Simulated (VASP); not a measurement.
# Mn3SbN (Pm-3m) in VASP: single point with PBEsol

Aim: the single point of Mn3SbN with PBEsol.

Everything below comes from runs of VASP 6.6.1. Logs are shortened: lines on timing, memory, paths and dates and some standing lists are left out, and cuts for length are marked.

### Step 1. Starting point

The structure is cubic, space group Pm-3m (No. 221). The conventional cell has a = 3.913 Å, b = 3.913 Å, c = 3.913 Å, α = 90.00°, β = 90.00°, γ = 90.00°. Mn (site symmetry 4/mmm) has 2 N at 1.96 Å as nearest neighbours. Around Sb (site symmetry m-3m) lie 12 Mn at 2.77 Å. N (site symmetry m-3m) has 6 Mn at 1.96 Å as nearest neighbours.

The cell comes from a database or a generator and needn't be the stable form of this composition.

### Step 2. Single point, PBEsol, collinear spin, typed start

INCAR

```
SYSTEM = Mn3SbN
PREC = Accurate
ENCUT = 520
EDIFF = 1E-6
ISMEAR = -1
SIGMA = 0.1
LREAL = .FALSE.
LASPH = .TRUE.
NELM = 150
ALGO = Normal
ISIF = 2
LWAVE = .FALSE.
LCHARG = .FALSE.
ISPIN = 2
MAGMOM = 4 4 4 0 0
LORBIT = 11
LMAXMIX = 4
GGA = PS
NBANDS = 36
```

KPOINTS

```
regular mesh
0
G
  6 6 6
  0 0 0
```

POSCAR

```
Mn3SbN
1.0
    3.9127120000      0.0000000000      0.0000000000
    0.0000000000      3.9127120000      0.0000000000
    0.0000000000      0.0000000000      3.9127120000
Mn Sb N
3 1 1
Direct
    0.0000000000      0.5000000000      0.0000000000
    0.5000000000      0.0000000000      0.0000000000
    0.0000000000      0.0000000000      0.5000000000
    0.5000000000      0.5000000000      0.5000000000
    0.0000000000      0.0000000000      0.0000000000
```

Potentials or basis: VASP PAW PBE potentials, release 64 (Mn_pv, Sb, N).

Run with:

```console
> cat potpaw_PBE.64/Mn_pv/POTCAR potpaw_PBE.64/Sb/POTCAR potpaw_PBE.64/N/POTCAR > POTCAR
> mpirun -np 1 vasp_std > vasp.out
```

OUTCAR:

```text
SYSTEM = Mn3SbN
   PREC = Accurate
   ENCUT = 520
   EDIFF = 1E-6
   ISMEAR = -1
   LREAL = .FALSE.
   LASPH = .TRUE.
   NELM = 150
   ISIF = 2
   ISPIN = 2
   LORBIT = 11
   GGA = PS

 ion  position               nearest neighbor table
   1  0.000  0.500  0.000-   5 1.96   5 1.96   4 2.77   2 2.77   3 2.77   4 2.77   2 2.77   3 2.77
                             3 2.77   3 2.77   2 2.77   4 2.77   4 2.77   2 2.77
   2  0.500  0.000  0.000-   5 1.96   5 1.96   4 2.77   1 2.77   3 2.77   4 2.77   1 2.77   4 2.77
                             4 2.77   1 2.77   3 2.77   3 2.77   3 2.77   1 2.77
   3  0.000  0.000  0.500-   5 1.96   5 1.96   4 2.77   1 2.77   1 2.77   2 2.77   2 2.77   1 2.77
                             4 2.77   1 2.77   2 2.77   4 2.77   2 2.77   4 2.77
   4  0.500  0.500  0.500-   1 2.77   2 2.77   3 2.77   1 2.77   2 2.77   2 2.77   3 2.77   2 2.77
                             1 2.77   3 2.77   1 2.77   3 2.77
   5  0.000  0.000  0.000-   1 1.96   2 1.96   3 1.96   3 1.96   1 1.96   2 1.96

  LATTYP: Found a simple cubic cell.
 ALAT       =     3.9127120000

  Lattice vectors:

 A1 = (   3.9127120000,   0.0000000000,   0.0000000000)
 A2 = (   0.0000000000,   3.9127120000,   0.0000000000)
 A3 = (   0.0000000000,   0.0000000000,   3.9127120000)

Analysis of symmetry for initial positions (statically):
=====================================================================
 Subroutine PRICEL returns:
 Original cell was already a primitive cell.

 Routine SETGRP: Setting up the symmetry group for a
 simple cubic supercell.

 Subroutine GETGRP returns: Found 48 space group operations
 (whereof 48 operations were pure point group operations)
 out of a pool of 48 trial point group operations.

The static configuration has the point symmetry O_h .

Analysis of symmetry for dynamics (positions and initial velocities):
=====================================================================
 Subroutine PRICEL returns:
 Original cell was already a primitive cell.

 Routine SETGRP: Setting up the symmetry group for a
 simple cubic supercell.

 Subroutine GETGRP returns: Found 48 space group operations
 (whereof 48 operations were pure point group operations)
 out of a pool of 48 trial point group operations.

The dynamic configuration has the point symmetry O_h .

Analysis of structural, dynamic, and magnetic symmetry:
=====================================================================
 Subroutine PRICEL returns:
 Original cell was already a primitive cell.

 Routine SETGRP: Setting up the symmetry group for a
 simple cubic supercell.

 Subroutine GETGRP returns: Found 48 space group operations
 (whereof 48 operations were pure point group operations)
 out of a pool of 48 trial point group operations.

The overall configuration has the point symmetry O_h .

 Subroutine INISYM returns: Found 48 space group operations
 (whereof 48 operations are pure point group operations),
 and found     1 'primitive' translations

----------------------------------------------------------------------------------------

                                     Primitive cell

  volume of cell :      59.9009

  direct lattice vectors                    reciprocal lattice vectors
     3.912712000  0.000000000  0.000000000     0.255577206  0.000000000  0.000000000
     0.000000000  3.912712000  0.000000000     0.000000000  0.255577206  0.000000000
     0.000000000  0.000000000  3.912712000     0.000000000  0.000000000  0.255577206

  length of vectors
     3.912712000  3.912712000  3.912712000     0.255577206  0.255577206  0.255577206

  position of ions in fractional coordinates (direct lattice)
     0.000000000  0.500000000  0.000000000
     0.500000000  0.000000000  0.000000000
     0.000000000  0.000000000  0.500000000
     0.500000000  0.500000000  0.500000000
     0.000000000  0.000000000  0.000000000

  ion indices of the primitive-cell ions
   primitive index   ion index
                 1           1
                 2           2
                 3           3
                 4           4
                 5           5

----------------------------------------------------------------------------------------

 KPOINTS: regular mesh

Automatic generation of k-mesh.
 Grid dimensions read from file:
 generate k-points for:    6    6    6

 Generating k-lattice:

  Cartesian coordinates                     Fractional coordinates (reciprocal lattice)
     0.042596201  0.000000000  0.000000000     0.166666667  0.000000000  0.000000000
     0.000000000  0.042596201  0.000000000     0.000000000  0.166666667  0.000000000
     0.000000000  0.000000000  0.042596201     0.000000000  0.000000000  0.166666667

  Length of vectors
     0.042596201  0.042596201  0.042596201

  Shift w.r.t. Gamma in fractional coordinates (k-lattice)
     0.000000000  0.000000000  0.000000000

 Subroutine IBZKPT returns following result:
 ===========================================

 Found     20 irreducible k-points:

 Following reciprocal coordinates:
            Coordinates               Weight
  0.000000  0.000000  0.000000      1.000000
  0.166667  0.000000  0.000000      6.000000
  0.333333  0.000000  0.000000      6.000000
  0.500000  0.000000  0.000000      3.000000
  0.166667  0.166667  0.000000     12.000000
  0.333333  0.166667  0.000000     24.000000
[... 12 lines left out ...]
  0.500000  0.500000  0.333333      6.000000
  0.500000  0.500000  0.500000      1.000000
   k-points           NKPTS =     20   k-points in BZ     NKDIM =     20   number of bands    NBANDS=     36
   number of dos      NEDOS =    301   number of ions     NIONS =      5
   total plane-waves  NPLWV =  27000
   dimension x,y,z NGX =    30 NGY =   30 NGZ =   30
   dimension x,y,z NGXF=    60 NGYF=   60 NGZF=   60
   ions per type =               3   1   1
   NGX,Y,Z   is equivalent  to a cutoff of  12.75, 12.75, 12.75 a.u.
   NGXF,Y,Z  is equivalent  to a cutoff of  25.49, 25.49, 25.49 a.u.
 SYSTEM =  Mn3SbN
   PREC   = accura    normal or accurate (medium, high low for compatibility)
   ISTART =      0    job   : 0-new  1-cont  2-samecut
   ICHARG =      2    charge: 1-file 2-atom 10-const
   ISPIN  =      2    spin polarized calculation?
   LNONCOLLINEAR =      F non collinear calculations
   LSORBIT =      F    spin-orbit coupling
   LASPH  =      T    aspherical Exc in radial PAW
   ENCUT  =  520.0 eV  38.22 Ry    6.18 a.u.   7.28  7.28  7.28*2*pi/ulx,y,z
   NELM   =    150;   NELMIN=  2; NELMDL= -5     # of ELM steps
   EDIFF  = 0.1E-05   stopping-criterion for ELM
   LREAL  =      F    real-space projection
   EDIFFG = 0.1E-04   stopping-criterion for IOM
   NSW    =      0    number of steps for IOM
   IBRION =     -1    ionic relax: 0-MD 1-quasi-New 2-CG
   NFREE  =      0    steps in history (QN), initial steepest desc. (CG)
   ISIF   =      2    stress and relaxation
   ISYM   =      2    0-nonsym 1-usesym 2-fastsym
   POTIM  = 0.5000    time-step for ionic-motion
   TEBEG  =    0.0;   TEEND  =   0.0 temperature during run
   PSTRESS=    0.0 pullay stress
   NELECT =      49.0000    total number of electrons
   NUPDOWN=      -1.0000    fix difference up-down
   EMIN   =  10.00;   EMAX   =-10.00  energy-range for DOS
   EFERMI =   0.00;   METHOD = LEGACY
   ISMEAR =    -1;   SIGMA  =   0.10  broadening in eV -4-tet -1-fermi 0-gaus
   EFERMI_NEDOS =   21; number of points for ismear=-14 and -15
   IALGO  =     38    algorithm
   IMIX   =      4    mixing-type and parameters
     AMIX     =   0.40;   BMIX     =  1.00
     AMIX_MAG =   1.60;   BMIX_MAG =  1.00
  volume/ion in A,a.u.               =      11.98        80.85
  Fermi-wavevector in a.u.,A,eV,Ry     =   1.531072  2.893307 31.894529  2.344182
  Thomas-Fermi vector in A             =   2.638467
   LORBIT       =     11    0 simple, 1 ext, 2 COOP (PROOUT), +10 PAW based schemes
   GGA     = PS    functional components
   LHFCALC =     F    Hartree Fock is set to
   AEXX    =    0.0000 exact exchange contribution
   IVDW    =     0    specifies the selected vdW correction
   LEPSILON=     F    determine dielectric tensor
   LRPA    =     F    only Hartree local field effects (RPA)
 spin polarized calculation
  energy-cutoff  :      520.00
  volume of cell :       59.90
 maximum number of plane-waves:      1640
 NGX is ok and might be reduce to    30
   NGX = 15   NGY = 15   NGZ = 15

 number of electron      49.0000000 magnetization      12.0000000

 number of electron      48.9999898 magnetization       4.0402554

 Free energy of the ion-electron system (eV)
  ---------------------------------------------------
  ext. energy  EPLUGINS =         0.00000000
  ---------------------------------------------------
  free energy    TOTEN  =       -43.03394423 eV

  energy without entropy =      -42.82548882  energy(sigma->0) =      -42.92971652

 E-fermi :  11.1127     XC(G=0): -13.0578

 val. band max:       11.1120897192   @ k =   0.3333   0.3333   0.3333
 cond. band min:      11.1296544257   @ k =   0.3333   0.1667   0.0000
 fundamental gap:      0.0175647064
 Fermi energy:        11.1126862000

 spin component 1

 k-point     1 :       0.0000    0.0000    0.0000
  band No.  band energies     occupation
      1     -37.7367      1.00000
      2     -37.7367      1.00000
      3     -37.7367      1.00000
      4     -37.5599      1.00000
      5     -37.5599      1.00000
      6     -37.5599      1.00000
[... 28 lines left out ...]
     35      16.6832      0.00000
     36      20.8206      0.00000

 k-point     2 :       0.1667    0.0000    0.0000
  band No.  band energies     occupation
      1     -37.7307      1.00000
      2     -37.7307      1.00000
      3     -37.7268      1.00000
      4     -37.5620      1.00000
      5     -37.5620      1.00000
      6     -37.5604      1.00000
[... 28 lines left out ...]
     35      17.7846      0.00000
     36      19.8272      0.00000
[... 661 lines left out ...]
     35      18.2707      0.00000
     36      20.5972      0.00000

 k-point    20 :       0.5000    0.5000    0.5000
  band No.  band energies     occupation
      1     -37.8685      1.00000
      2     -37.6529      1.00000
      3     -37.6529      1.00000
      4     -37.6529      1.00000
      5     -37.5882      1.00000
      6     -37.5882      1.00000
[... 28 lines left out ...]
     35      18.4563      0.00000
     36      19.1006      0.00000
 Fermi energy:        11.1126862000

 spin component 2

 k-point     1 :       0.0000    0.0000    0.0000
  band No.  band energies     occupation
      1     -36.4860      1.00000
      2     -36.4860      1.00000
      3     -36.4860      1.00000
      4     -35.9448      1.00000
      5     -35.9448      1.00000
      6     -35.9448      1.00000
[... 28 lines left out ...]
     35      17.1368      0.00000
     36      21.1302      0.00000

 k-point     2 :       0.1667    0.0000    0.0000
  band No.  band energies     occupation
      1     -36.4837      1.00000
      2     -36.4837      1.00000
      3     -36.4829      1.00000
      4     -35.9504      1.00000
      5     -35.9451      1.00000
      6     -35.9451      1.00000
[... 28 lines left out ...]
     35      18.1213      0.00000
     36      20.1801      0.00000
[... 661 lines left out ...]
     35      18.7256      0.00000
     36      20.8128      0.00000

 k-point    20 :       0.5000    0.5000    0.5000
  band No.  band energies     occupation
      1     -36.6712      1.00000
      2     -36.3715      1.00000
      3     -36.3715      1.00000
      4     -36.0326      1.00000
      5     -36.0326      1.00000
      6     -36.0326      1.00000
[... 28 lines left out ...]
     35      18.9050      0.00000
     36      19.2117      0.00000

------------------------ aborting loop because EDIFF is reached ----------------------------------------

  FORCE on cell =-STRESS in cart. coord.  units (eV):
  Direction    XX          YY          ZZ          XY          YZ          ZX
  --------------------------------------------------------------------------------------
  -------------------------------------------------------------------------------------
  Total       -3.7031508     -3.7031508     -3.7031508     -0.0000000     -0.0000000     -0.0000000
  in kB      -99.0485994    -99.0485994    -99.0485994     -0.0000000     -0.0000000     -0.0000000
  external PRESSURE =     -99.0485994 kB  Pullay stress =       0.0000000 kB

 VOLUME and BASIS-vectors are now :
 -----------------------------------------------------------------------------
  energy-cutoff  :      520.00
  volume of cell :       59.90
      direct lattice vectors                 reciprocal lattice vectors
     3.912712000  0.000000000  0.000000000     0.255577206  0.000000000  0.000000000
     0.000000000  3.912712000  0.000000000     0.000000000  0.255577206  0.000000000
     0.000000000  0.000000000  3.912712000     0.000000000  0.000000000  0.255577206

 POSITION                                       TOTAL-FORCE (eV/Angst)
 -----------------------------------------------------------------------------------
      0.00000      1.95636      0.00000         0.000000      0.000000      0.000000
      1.95636      0.00000      0.00000         0.000000      0.000000      0.000000
      0.00000      0.00000      1.95636         0.000000      0.000000      0.000000
      1.95636      1.95636      1.95636         0.000000      0.000000      0.000000
      0.00000      0.00000      0.00000         0.000000      0.000000      0.000000
 -----------------------------------------------------------------------------------
    total drift:                                0.000000     -0.000000      0.000000

  FREE ENERGIE OF THE ION-ELECTRON SYSTEM (eV)
  ---------------------------------------------------
  free  energy   TOTEN  =       -43.0339442256 eV

  energy  without entropy=      -42.8254888161  energy(sigma->0) =      -42.92971652

 total charge

# of ion       s       p       d       tot
------------------------------------------
    1        0.288   6.312   5.278  11.878
    2        0.288   6.312   5.278  11.878
    3        0.288   6.312   5.278  11.878
    4        1.078   1.301   0.107   2.486
    5        1.233   2.486   0.000   3.718
--------------------------------------------------
tot          3.174  22.724  15.940  41.838

 magnetization (x)

# of ion       s       p       d       tot
------------------------------------------
    1        0.003   0.003   1.392   1.399
    2        0.003   0.003   1.392   1.399
    3        0.003   0.003   1.392   1.399
    4        0.011  -0.092  -0.001  -0.083
    5       -0.006  -0.067   0.000  -0.073
--------------------------------------------------
tot          0.015  -0.150   4.175   4.040
```

Wall time 1.9 min (1 thread of Intel Xeon Platinum 8375C at 2.90GHz (Ice Lake), shared host); peak memory 0.23 GiB.

Results:

```
Free energy                                           : -43.0339 eV
Pressure                                              : -9.9 GPa
Band gap on the k mesh                                : none (metal or under the smearing width)
Net moment                                            : 4.04 μB per cell
Site moments                                          : Mn +1.40; Sb -0.08; N -0.07 μB
Valence electrons inside the program's atomic spheres : Mn 11.88; Sb 2.49; N 3.72
```

Levels at points of the mesh, in eV from the Fermi level:
Spin up:
| k point | band 24 | band 25 | band 26 | band 27 | band 28 | band 29 |
| --- | --- | --- | --- | --- | --- | --- |
| (0.00, 0.00, 0.00) | -0.90 | -0.64 | -0.64 | -0.64 | 0.08 | 0.09 |
| (0.50, 0.00, 0.00) | -1.10 | -0.64 | -0.08 | -0.08 | 0.09 | 0.75 |
| (0.50, 0.50, 0.00) | -1.11 | -1.07 | -0.94 | 0.29 | 0.29 | 0.55 |
| (0.50, 0.50, 0.50) | -1.14 | -1.14 | -0.11 | -0.03 | -0.03 | -0.03 |
Spin down:
```csv
k point,band 19,band 20,band 21,band 22,band 23,band 24,band 25,band 26
"(0.00, 0.00, 0.00)",-2.56,-0.69,-0.69,-0.69,0.17,0.17,0.17,0.21
"(0.50, 0.00, 0.00)",-1.69,-0.80,-0.30,-0.08,-0.08,-0.01,0.55,0.97
"(0.50, 0.50, 0.00)",-1.21,-1.00,-1.00,-0.65,-0.05,0.35,0.52,0.66
"(0.50, 0.50, 0.50)",-1.51,-1.51,-0.87,-0.87,-0.87,0.62,0.62,1.31
```

Caveat: the PAW data sets were made with another functional, which shifts forces and pressure a little; the moment fell far below its start of 4 μB, so a state of higher moment may lie lower in energy.
